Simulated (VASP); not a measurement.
# S8O23 (a cell with a defect) in VASP: electric field gradients with PBE

Aim: the electric field gradients of S8O23 (a cell with a defect) with PBE.

Everything below comes from runs of VASP 6.6.1. Logs are shortened: lines on timing, memory, paths and dates and some standing lists are left out, and cuts for length are marked.

### Step 1. The cell of the first run

The cell holds a defect, 31 atoms: a = 9.952 Å, b = 9.094 Å, c = 7.361 Å, α = 73.58°, β = 91.78°, γ = 45.19°.

### Step 2. Electric field gradients, PBE (O vacancy, charge +2, host positions)

Input file INCAR:

```
PREC = Accurate
ENCUT = 520
EDIFF = 1E-8
ISMEAR = -1
SIGMA = 0.01
LREAL = Auto
LASPH = True
NELM = 100
ALGO = Fast
ISIF = 2
LWAVE = False
LCHARG = False
GGA = PE
LEFG = True
NELECT = 184.0
NBANDS = 114
```

Input file KPOINTS:

```
Automatic mesh
0
Gamma
  3 3 3
```

Input file POSCAR:

```
S8O23
1.0
   -3.0569270522      4.0611392400      8.5555782954
    3.0820065197      0.0000000000      8.5555782954
    6.1389335719      4.0611392400      0.0000000000
S O
8 23
Direct
    0.9545526650      0.2514800350      0.5705720350
    0.4545526650      0.7514800350      0.0705720350
    0.5454473350      0.2485199650      0.9294279650
    0.0454473350      0.7485199650      0.4294279650
    0.4294279650      0.2766047350      0.5454473350
    0.9294279650      0.7766047350      0.0454473350
    0.0705720350      0.2233952650      0.9545526650
    0.5705720350      0.7233952650      0.4545526650
    0.9814990650      0.9540553150      0.3268011250
    0.1139112000      0.6791349100      0.0271331300
    0.6139112000      0.1791349100      0.5271331300
    0.5271331300      0.1798207600      0.1139112000
    0.0271331300      0.6798207600      0.6139112000
    0.1731988750      0.2623555050      0.0185009350
    0.6731988750      0.7623555050      0.5185009350
    0.2804466000      0.5510710400      0.4450423600
    0.7804466000      0.0510710400      0.9450423600
    0.3268011250      0.2376444950      0.4814990650
    0.8268011250      0.7376444950      0.9814990650
    0.9728668700      0.3201792400      0.3860888000
    0.4728668700      0.8201792400      0.8860888000
    0.2195534000      0.9489289600      0.0549576400
    0.7195534000      0.4489289600      0.5549576400
    0.3860888000      0.8208650900      0.4728668700
    0.8860888000      0.3208650900      0.9728668700
    0.0549576400      0.2765600000      0.7195534000
    0.5549576400      0.7765600000      0.2195534000
    0.0185009350      0.0459446850      0.6731988750
    0.5185009350      0.5459446850      0.1731988750
    0.4450423600      0.2234400000      0.7804466000
    0.9450423600      0.7234400000      0.2804466000
```

Potentials or basis: VASP PAW PBE potentials, release 64 (S, O).

Started as:

```
$ cat potpaw_PBE.64/S/POTCAR potpaw_PBE.64/O/POTCAR > POTCAR
$ mpirun -np 1 vasp_std > vasp.out
```

OUTCAR:

```text
PREC = Accurate
   ENCUT = 520
   EDIFF = 1E-8
   ISMEAR = -1
   LREAL = Auto
   LASPH = True
   NELM = 100
   ISIF = 2
   GGA = PE
   NELECT = 184.0

 ion  position               nearest neighbor table
   1  0.955  0.251  0.571-  20 1.40  28 1.40  26 1.63  23 1.63
   2  0.455  0.751  0.071-  21 1.40  29 1.40  27 1.63  22 1.63
   3  0.545  0.249  0.929-  12 1.40  30 1.63  17 1.63
   4  0.045  0.749  0.429-  13 1.40   9 1.40  31 1.63  16 1.63
   5  0.429  0.277  0.545-  11 1.40  18 1.40  16 1.63  30 1.63
   6  0.929  0.777  0.045-  10 1.40  19 1.40  17 1.63  31 1.63
   7  0.071  0.223  0.955-  25 1.40  14 1.40  22 1.63  26 1.63
   8  0.571  0.723  0.455-  24 1.40  15 1.40  23 1.63  27 1.63
   9  0.981  0.954  0.327-   4 1.40
  10  0.114  0.679  0.027-   6 1.40
  11  0.614  0.179  0.527-   5 1.40
  12  0.527  0.180  0.114-   3 1.40
  13  0.027  0.680  0.614-   4 1.40
  14  0.173  0.262  0.019-   7 1.40
  15  0.673  0.762  0.519-   8 1.40
  16  0.280  0.551  0.445-   5 1.63   4 1.63
  17  0.780  0.051  0.945-   6 1.63   3 1.63
  18  0.327  0.238  0.481-   5 1.40
  19  0.827  0.738  0.981-   6 1.40
  20  0.973  0.320  0.386-   1 1.40
  21  0.473  0.820  0.886-   2 1.40
  22  0.220  0.949  0.055-   7 1.63   2 1.63
  23  0.720  0.449  0.555-   8 1.63   1 1.63
  24  0.386  0.821  0.473-   8 1.40
  25  0.886  0.321  0.973-   7 1.40
  26  0.055  0.277  0.720-   1 1.63   7 1.63
  27  0.555  0.777  0.220-   2 1.63   8 1.63
  28  0.019  0.046  0.673-   1 1.40
  29  0.519  0.546  0.173-   2 1.40
  30  0.445  0.223  0.780-   3 1.63   5 1.63
  31  0.945  0.723  0.280-   4 1.63   6 1.63

  LATTYP: Found a base centered monoclinic cell.
 ALAT       =    12.2778671438
 B/A-ratio  =     0.6615382285
 C/A-ratio  =     0.7406637991
 COS(beta)  =    -0.3389139967

  Lattice vectors:

 A1 = (  -6.1389335719,   4.0611392400,   0.0000000000)
 A2 = (  -6.1389335719,  -4.0611392400,   0.0000000000)
 A3 = (   3.0820065197,   0.0000000000,   8.5555782954)

Analysis of symmetry for initial positions (statically):
=====================================================================
 Subroutine PRICEL returns:
 Original cell was already a primitive cell.

[... 1722 lines left out ...]
 [bands above 104 left out]

------------------------ aborting loop because EDIFF is reached ----------------------------------------

  FORCE on cell =-STRESS in cart. coord.  units (eV):
  Direction    XX          YY          ZZ          XY          YZ          ZX
  --------------------------------------------------------------------------------------
  -------------------------------------------------------------------------------------
  Total        2.2499548      0.8779905      3.3942310      0.9583774      0.8399176     -1.9007566
  in kB        8.4501456      3.2974651     12.7476988      3.5993738      3.1544748     -7.1386634
  external PRESSURE =       8.1651032 kB  Pullay stress =       0.0000000 kB

 VOLUME and BASIS-vectors are now :
 -----------------------------------------------------------------------------
  energy-cutoff  :      520.00
  volume of cell :      426.60
      direct lattice vectors                 reciprocal lattice vectors
    -3.056927052  4.061139240  8.555578295    -0.081447371  0.123118162  0.029340077
     3.082006520  0.000000000  8.555578295     0.081447371 -0.123118162  0.087542729
     6.138933572  4.061139240  0.000000000     0.081447371  0.123118162 -0.029340077

 POSITION                                       TOTAL-FORCE (eV/Angst)
 -----------------------------------------------------------------------------------
      1.35977      6.19374     10.31831         0.415977     -0.057523      0.300932
      1.35977      2.13260     10.31831         0.528296      0.001906      0.362525
      4.80424      5.98967      6.79285        -1.011476      0.058232      1.230339
      4.80424      1.92853      6.79285        -0.522222     -0.196411     -0.256205
      2.88823      3.95910      6.04052        -0.219898     -0.203375      0.688709
     -0.16869      3.95910     14.59610         0.183422      0.602490     -0.411854
[... 23 lines left out ...]
      4.11929      4.97688      5.71925         0.134152     -0.690687     -0.539044
      1.06236      4.97688     14.27483         0.176934      0.019591     -0.269934
 -----------------------------------------------------------------------------------
    total drift:                               -0.000903      0.000357      0.002276

  FREE ENERGIE OF THE ION-ELECTRON SYSTEM (eV)
  ---------------------------------------------------
  free  energy   TOTEN  =      -176.5900985865 eV

  energy  without entropy=     -176.5797730136  energy(sigma->0) =     -176.58493580

 Electric field gradients (V/A^2)
---------------------------------------------------------------------
 ion       V_xx      V_yy      V_zz      V_xy      V_xz      V_yz
---------------------------------------------------------------------
   1      23.410    19.401   -42.811   -34.735    31.349    86.675
   2      23.532    19.726   -43.259   -34.624    30.976    86.311
   3      63.968    31.242   -95.210   -32.240    16.151   152.927
   4      23.674    19.606   -43.281   -34.952    30.912    86.577
   5      27.357    18.889   -46.246    40.257    30.879   -85.840
   6      23.802    19.347   -43.149    32.142    32.195   -87.174
[... 23 lines left out ...]
  30     -17.623    -1.683    19.305   141.179    26.220    58.968
  31      -2.196    19.590   -17.394   147.483     6.793    51.886
---------------------------------------------------------------------

 Electric field gradients after diagonalization (V/A^2)
 (convention: |V_zz| > |V_xx| > |V_yy|)
----------------------------------------------------------------------
 ion       V_xx      V_yy      V_zz     asymmetry (V_yy - V_xx)/ V_zz
----------------------------------------------------------------------
   1      82.621    35.895  -118.516       0.394
   2      82.461    35.680  -118.141       0.396
   3     137.968    63.217  -201.185       0.372
   4      82.739    35.750  -118.489       0.397
   5      83.661    37.639  -121.299       0.379
   6      81.972    36.671  -118.643       0.382
[... 23 lines left out ...]
  30    -153.927    -4.701   158.628       0.941
  31    -146.653   -19.973   166.626       0.760
----------------------------------------------------------------------

           NMR quadrupolar parameters

 Cq : quadrupolar parameter    Cq=e*Q*V_zz/h
 eta: asymmetry parameters     (V_yy - V_xx)/ V_zz
 Q  : nuclear electric quadrupole moment in mb (millibarn)
----------------------------------------------------------------------
 ion       Cq(MHz)       eta       Q (mb)
----------------------------------------------------------------------
   1      -0.287       0.394       1.000
   2      -0.286       0.396       1.000
   3      -0.486       0.372       1.000
   4      -0.287       0.397       1.000
   5      -0.293       0.379       1.000
   6      -0.287       0.382       1.000
[... 23 lines left out ...]
  30       0.384       0.941       1.000
  31       0.403       0.760       1.000
----------------------------------------------------------------------
```

stdout:

```text
POSCAR found type information on POSCAR S O
 POSCAR found :  2 types and      31 ions
 scaLAPACK will be used
 LDA part: xc-table for (Slater+PW92), standard interpolation
 POSCAR, INCAR and KPOINTS ok, starting setup
 FFT: planning ... GRIDC
 FFT: planning ... GRID_SOFT
 FFT: planning ... GRID
 WAVECAR not read
 entering main loop
 the old and the new charge density differ
 old charge density:   186.00000 new  184.00000
    0.117E+02
WARNING in EDDRMM: call to ZHEGV failed, returncode =   8  4     99
WARNING in EDDRMM: call to ZHEGV failed, returncode =   8  4     95
WARNING in EDDRMM: call to ZHEGV failed, returncode =   8  4     95
WARNING in EDDRMM: call to ZHEGV failed, returncode =   8  4     96
WARNING in EDDRMM: call to ZHEGV failed, returncode =   8  4     95
WARNING in EDDRMM: call to ZHEGV failed, returncode =   8  4     96
WARNING in EDDRMM: call to ZHEGV failed, returncode =   6  3     96
ion   1
     0.0000369     4.5257768   -11.2541446     5.4272863    -4.3954822     0.0764528
     0.0000508     4.5257768   -11.2541446     5.4272863    -4.3954822     0.0764528
     0.0000700     4.5257768   -11.2541446     5.4272863    -4.3954822     0.0764528
     0.0000964     4.5257768   -11.2541446     5.4272863    -4.3954822     0.0764528
[... 100 lines left out ...]
     0.0000293    44.0678075   -23.9015139    12.6091158    39.9674911    -1.8764123
     0.0000403    44.0677993   -23.9015093    12.6091136    39.9674835    -1.8764116
     0.0000555    44.0677853   -23.9015014    12.6091099    39.9674706    -1.8764104
     0.0000765    44.0677619   -23.9014881    12.6091035    39.9674488    -1.8764085

ion  11
     0.0000293     9.7938228    -9.1385722     0.9088611     9.4720108    -4.1830010
     0.0000403     9.7938228    -9.1385721     0.9088611     9.4720107    -4.1830010
```

Wall time 37 min (1 thread of Intel Xeon 6975P-C (Granite Rapids), shared host); peak memory 0.89 GiB.

Results:

```yaml
Free_energy: -176.5901 eV
Largest_force: 2.522 eV/Å
Band_gap_on_the_k_mesh: 0.01 eV, indirect (least direct gap 0.04 eV)
```

Forces on the atoms (eV/Å):
```
S    0.416 -0.058  0.301
S    0.528  0.002  0.363
S   -1.011  0.058  1.230
S   -0.522 -0.196 -0.256
S   -0.220 -0.203  0.689
S    0.183  0.602 -0.412
S   -0.544 -0.129 -0.415
S   -0.669 -0.092 -0.218
O    0.338 -0.582  1.175
O   -1.033  0.574  0.825
O   -0.776  0.477  0.506
O    2.107  0.896 -1.058
O    1.010  0.648 -0.617
O    0.388  0.653  1.308
O    0.371  0.586  1.233
O   -0.051  0.284  0.325
O    0.118 -0.565  0.934
O   -0.176 -0.495 -1.406
O   -0.207 -0.731 -1.058
O   -1.001 -0.567  0.589
O   -1.020 -0.580  0.574
O    0.093  0.005 -0.163
O    0.161  0.011 -0.255
O    1.090 -0.533 -0.698
O    1.021 -0.567 -0.574
O   -0.057  0.016  0.191
O   -0.030  0.020  0.184
O   -0.370  0.620 -1.203
O   -0.448  0.518 -1.285
O    0.134 -0.691 -0.539
O    0.177  0.020 -0.270
```

Electric field gradients, principal values (V/Å²):
```csv
atom,Vxx,Vyy,Vzz
1 S,35.895,82.621,-118.516
2 S,35.680,82.461,-118.141
3 S,63.217,137.968,-201.185
4 S,35.750,82.739,-118.489
5 S,37.639,83.661,-121.299
6 S,36.671,81.972,-118.643
7 S,35.463,82.087,-117.549
8 S,35.365,82.748,-118.113
9 O,-35.387,-60.754,96.141
10 O,-39.693,-59.979,99.671
11 O,-44.254,-56.708,100.962
12 O,-4.721,-67.997,72.719
13 O,-41.203,-54.375,95.579
14 O,-29.695,-64.547,94.242
15 O,-35.467,-59.432,94.899
16 O,-22.708,-141.586,164.295
17 O,-44.077,-139.816,183.893
18 O,-21.664,-70.148,91.813
19 O,-41.107,-57.626,98.732
20 O,-35.019,-61.421,96.440
21 O,-38.011,-58.753,96.763
22 O,-11.756,-150.343,162.099
23 O,-13.789,-148.883,162.672
24 O,-36.742,-59.226,95.968
25 O,-34.569,-62.542,97.111
26 O,-12.528,-149.359,161.887
27 O,-15.674,-148.876,164.550
28 O,-33.309,-62.304,95.613
29 O,-37.102,-59.270,96.372
30 O,-4.701,-153.927,158.628
31 O,-19.973,-146.653,166.626
```

Caveat: the cell carries a net charge on a neutralising background, which shifts energy and pressure; the cell is charged against a uniform background, so pressure and absolute levels hang on convention.
